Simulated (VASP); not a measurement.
# Cs3Hg (Pm-3m) in VASP: single point with r2SCAN

Aim: the single point of Cs3Hg with r2SCAN.

All numbers are computed with VASP 6.6.1; they aren't measurements. Logs are shortened: lines on timing, memory, paths and dates and some standing lists are left out, and cuts for length are marked.

## 1. The cell of the first run

The structure is cubic, space group Pm-3m (No. 221). The conventional cell has a = 6.614 Å, b = 6.614 Å, c = 6.614 Å, α = 90.00°, β = 90.00°, γ = 90.00°.

## 2. Single point, r2SCAN

POSCAR reads:

```
Cs3Hg
1.0
    6.6139570421      0.0000000000      0.0000000000
    0.0000000000      6.6139570421      0.0000000000
    0.0000000000      0.0000000000      6.6139570421
Cs Hg
3 1
Direct
    0.0000000000      0.5000000000      0.5000000000
    0.5000000000      0.0000000000      0.5000000000
    0.5000000000      0.5000000000      0.0000000000
    0.0000000000      0.0000000000      0.0000000000
```

INCAR.step1 reads:

```
SYSTEM = Cs3Hg
ALGO     = Normal         ! electronic algorithm
EDIFF    = 1E-4           ! SCF threshold, eV
ENCUT    = 520            ! plane-wave cutoff, eV
GGA      = PE             ! functional
ISMEAR   = -1             ! smearing method
LASPH    = .True.         ! aspherical terms in the spheres
LCHARG   = .False.        ! write CHGCAR
LREAL    = .False.        ! projectors in reciprocal space
LWAVE    = .True.         ! write WAVECAR
NBANDS   = 28             ! bands
NELM     = 100            ! most SCF steps
PREC     = Accurate       ! precision mode
SIGMA    = 0.02           ! smearing width, eV
```

INCAR.step2 reads:

```
SYSTEM = Cs3Hg
ALGO     = Normal         ! electronic algorithm
EDIFF    = 1E-7           ! SCF threshold, eV
ENCUT    = 520            ! plane-wave cutoff, eV
ISIF     = 2              ! what is computed and relaxed
ISMEAR   = -1             ! smearing method
ISTART   = 1            
LASPH    = .True.         ! aspherical terms in the spheres
LCHARG   = .False.        ! write CHGCAR
LMIXTAU  = .True.       
LREAL    = .False.        ! projectors in reciprocal space
LWAVE    = .False.        ! write WAVECAR
METAGGA  = R2SCAN         ! meta-GGA
NBANDS   = 28             ! bands
NELM     = 100            ! most SCF steps
PREC     = Accurate       ! precision mode
SIGMA    = 0.02           ! smearing width, eV
```

KPOINTS reads:

```
k-points
0
Gamma
  4 4 4
  0 0 0
```

Potentials or basis: VASP PAW PBE potentials, release 64 (Cs_sv, Hg).

On the command line:

```sh
> cat potpaw_PBE.64/Cs_sv/POTCAR potpaw_PBE.64/Hg/POTCAR > POTCAR
> cp INCAR.step1 INCAR
> mpirun -np 1 vasp_std > vasp.out
> cp INCAR.step2 INCAR
> mpirun -np 1 vasp_std > vasp.out
```

OUTCAR:

```text
SYSTEM = Cs3Hg
   EDIFF = 1E-7
   ENCUT = 520
   ISIF = 2
   ISMEAR = -1
   ISTART = 1
   LASPH = .True.
   LREAL = .False.
   METAGGA = R2SCAN
   NELM = 100
   PREC = Accurate

 ion  position               nearest neighbor table
   1  0.000  0.500  0.500-
   2  0.500  0.000  0.500-
   3  0.500  0.500  0.000-
   4  0.000  0.000  0.000-

  LATTYP: Found a simple cubic cell.
 ALAT       =     6.6139570421

  Lattice vectors:

 A1 = (   6.6139570421,   0.0000000000,   0.0000000000)
 A2 = (   0.0000000000,   6.6139570421,   0.0000000000)
 A3 = (   0.0000000000,   0.0000000000,   6.6139570421)

Analysis of symmetry for initial positions (statically):
=====================================================================
 Subroutine PRICEL returns:
 Original cell was already a primitive cell.

 Routine SETGRP: Setting up the symmetry group for a
 simple cubic supercell.

 Subroutine GETGRP returns: Found 48 space group operations
 (whereof 48 operations were pure point group operations)
 out of a pool of 48 trial point group operations.

The static configuration has the point symmetry O_h .

Analysis of symmetry for dynamics (positions and initial velocities):
=====================================================================
 Subroutine PRICEL returns:
 Original cell was already a primitive cell.

 Routine SETGRP: Setting up the symmetry group for a
 simple cubic supercell.

 Subroutine GETGRP returns: Found 48 space group operations
 (whereof 48 operations were pure point group operations)
 out of a pool of 48 trial point group operations.

The dynamic configuration has the point symmetry O_h .

 Subroutine INISYM returns: Found 48 space group operations
 (whereof 48 operations are pure point group operations),
 and found     1 'primitive' translations

----------------------------------------------------------------------------------------

                                     Primitive cell

  volume of cell :     289.3238

  direct lattice vectors                    reciprocal lattice vectors
     6.613957042  0.000000000  0.000000000     0.151195418  0.000000000  0.000000000
[... 69 lines left out ...]
   ISPIN  =      1    spin polarized calculation?
   LNONCOLLINEAR =      F non collinear calculations
   LSORBIT =      F    spin-orbit coupling
   LASPH  =      T    aspherical Exc in radial PAW
   ENCUT  =  520.0 eV  38.22 Ry    6.18 a.u.  12.30 12.30 12.30*2*pi/ulx,y,z
   NELM   =    100;   NELMIN=  2; NELMDL=  0     # of ELM steps
   EDIFF  = 0.1E-06   stopping-criterion for ELM
   LREAL  =      F    real-space projection
   EDIFFG = 0.1E-05   stopping-criterion for IOM
   NSW    =      0    number of steps for IOM
   IBRION =     -1    ionic relax: 0-MD 1-quasi-New 2-CG
   NFREE  =      0    steps in history (QN), initial steepest desc. (CG)
   ISIF   =      2    stress and relaxation
   ISYM   =      2    0-nonsym 1-usesym 2-fastsym
   POTIM  = 0.5000    time-step for ionic-motion
   TEBEG  =    0.0;   TEEND  =   0.0 temperature during run
   PSTRESS=    0.0 pullay stress
   NELECT =      39.0000    total number of electrons
   NUPDOWN=      -1.0000    fix difference up-down
   EMIN   =  10.00;   EMAX   =-10.00  energy-range for DOS
   EFERMI =   0.00;   METHOD = LEGACY
   ISMEAR =    -1;   SIGMA  =   0.02  broadening in eV -4-tet -1-fermi 0-gaus
   EFERMI_NEDOS =   21; number of points for ismear=-14 and -15
   IALGO  =     38    algorithm
   IMIX   =      4    mixing-type and parameters
     AMIX     =   0.40;   BMIX     =  1.00
     AMIX_MAG =   1.60;   BMIX_MAG =  1.00
  volume/ion in A,a.u.               =      72.33       488.11
  Fermi-wavevector in a.u.,A,eV,Ry     =   0.839399  1.586234  9.586533  0.704590
  Thomas-Fermi vector in A             =   1.953611
   LORBIT       =      0    0 simple, 1 ext, 2 COOP (PROOUT), +10 PAW based schemes
   METAGGA = R2SCAN    functional components
   LHFCALC =     F    Hartree Fock is set to
   AEXX    =    0.0000 exact exchange contribution
   IVDW    =     0    specifies the selected vdW correction
   LEPSILON=     F    determine dielectric tensor
   LRPA    =     F    only Hartree local field effects (RPA)
 non-spin polarized calculation
  energy-cutoff  :      520.00
  volume of cell :      289.32
 maximum number of plane-waves:      7821
 NGX is ok and might be reduce to    50
   NGX = 25   NGY = 25   NGZ = 25

 number of electron      38.9999994 magnetization

 Free energy of the ion-electron system (eV)
  ---------------------------------------------------
  ext. energy  EPLUGINS =         0.00000000
  ---------------------------------------------------
  free energy    TOTEN  =      -124.32937344 eV

  energy without entropy =     -124.32154612  energy(sigma->0) =     -124.32545978

 E-fermi :   1.4360     XC(G=0):  -6.7551

 val. band max:        1.4067755177   @ k =   0.5000   0.2500   0.0000
 cond. band min:       1.4657671433   @ k =   0.2500   0.2500   0.0000
 fundamental gap:      0.0589916256
 Fermi energy:         1.4360215009

 k-point     1 :       0.0000    0.0000    0.0000
  band No.  band energies     occupation
      1     -23.4262      2.00000
      2     -23.3758      2.00000
      3     -23.3758      2.00000
      4     -10.0616      2.00000
      5     -10.0616      2.00000
      6     -10.0616      2.00000
[... 299 lines left out ...]
     27       4.1878      0.00000
     28       4.1878      0.00000

------------------------ aborting loop because EDIFF is reached ----------------------------------------

  FORCE on cell =-STRESS in cart. coord.  units (eV):
  Direction    XX          YY          ZZ          XY          YZ          ZX
  --------------------------------------------------------------------------------------
  -------------------------------------------------------------------------------------
  Total       -0.0224799     -0.0224799     -0.0224799      0.0000000      0.0000000     -0.0000000
  in kB       -0.1244858     -0.1244858     -0.1244858      0.0000000      0.0000000     -0.0000000
  external PRESSURE =      -0.1244858 kB  Pullay stress =       0.0000000 kB

 VOLUME and BASIS-vectors are now :
 -----------------------------------------------------------------------------
  energy-cutoff  :      520.00
  volume of cell :      289.32
      direct lattice vectors                 reciprocal lattice vectors
     6.613957042  0.000000000  0.000000000     0.151195418  0.000000000  0.000000000
     0.000000000  6.613957042  0.000000000     0.000000000  0.151195418  0.000000000
     0.000000000  0.000000000  6.613957042     0.000000000  0.000000000  0.151195418

 POSITION                                       TOTAL-FORCE (eV/Angst)
 -----------------------------------------------------------------------------------
      0.00000      3.30698      3.30698         0.000000      0.000000      0.000000
      3.30698      0.00000      3.30698         0.000000      0.000000      0.000000
      3.30698      3.30698      0.00000         0.000000      0.000000      0.000000
      0.00000      0.00000      0.00000         0.000000      0.000000      0.000000
 -----------------------------------------------------------------------------------
    total drift:                                0.000000     -0.000000      0.000000

  FREE ENERGIE OF THE ION-ELECTRON SYSTEM (eV)
  ---------------------------------------------------
  free  energy   TOTEN  =      -124.3293734369 eV

  energy  without entropy=     -124.3215461169  energy(sigma->0) =     -124.32545978
```

It took 5.9 min on 1 thread of Intel Xeon Platinum 8488C (Sapphire Rapids), shared host; peak memory 0.42 GiB.

Results:

```yaml
Free_energy: -124.3294 eV
Pressure: 0.0 GPa
Band_gap_on_the_k_mesh: zero (an odd number of electrons rules out a gap without spin polarisation)
```

Levels at points of the mesh, in eV from the Fermi level:
```tsv
k point	band 17	band 18	band 19	band 20	band 21	band 22
(0.00, 0.00, 0.00)	-7.40	-4.80	-1.13	0.88	0.88	1.18
(0.50, 0.00, 0.00)	-7.40	-4.60	-1.12	0.14	0.62	0.62
(0.50, 0.50, 0.00)	-7.39	-4.54	-0.38	-0.38	0.27	0.44
(0.50, 0.50, 0.50)	-7.39	-4.59	0.41	0.41	0.41	0.49
```

Caveat: the PAW data sets were made with another functional, which shifts forces and pressure a little; spin-orbit coupling is left out, which moves the levels of the heavy elements.

The gap in the log of VASP goes by the Fermi energy; the results here count the filled bands.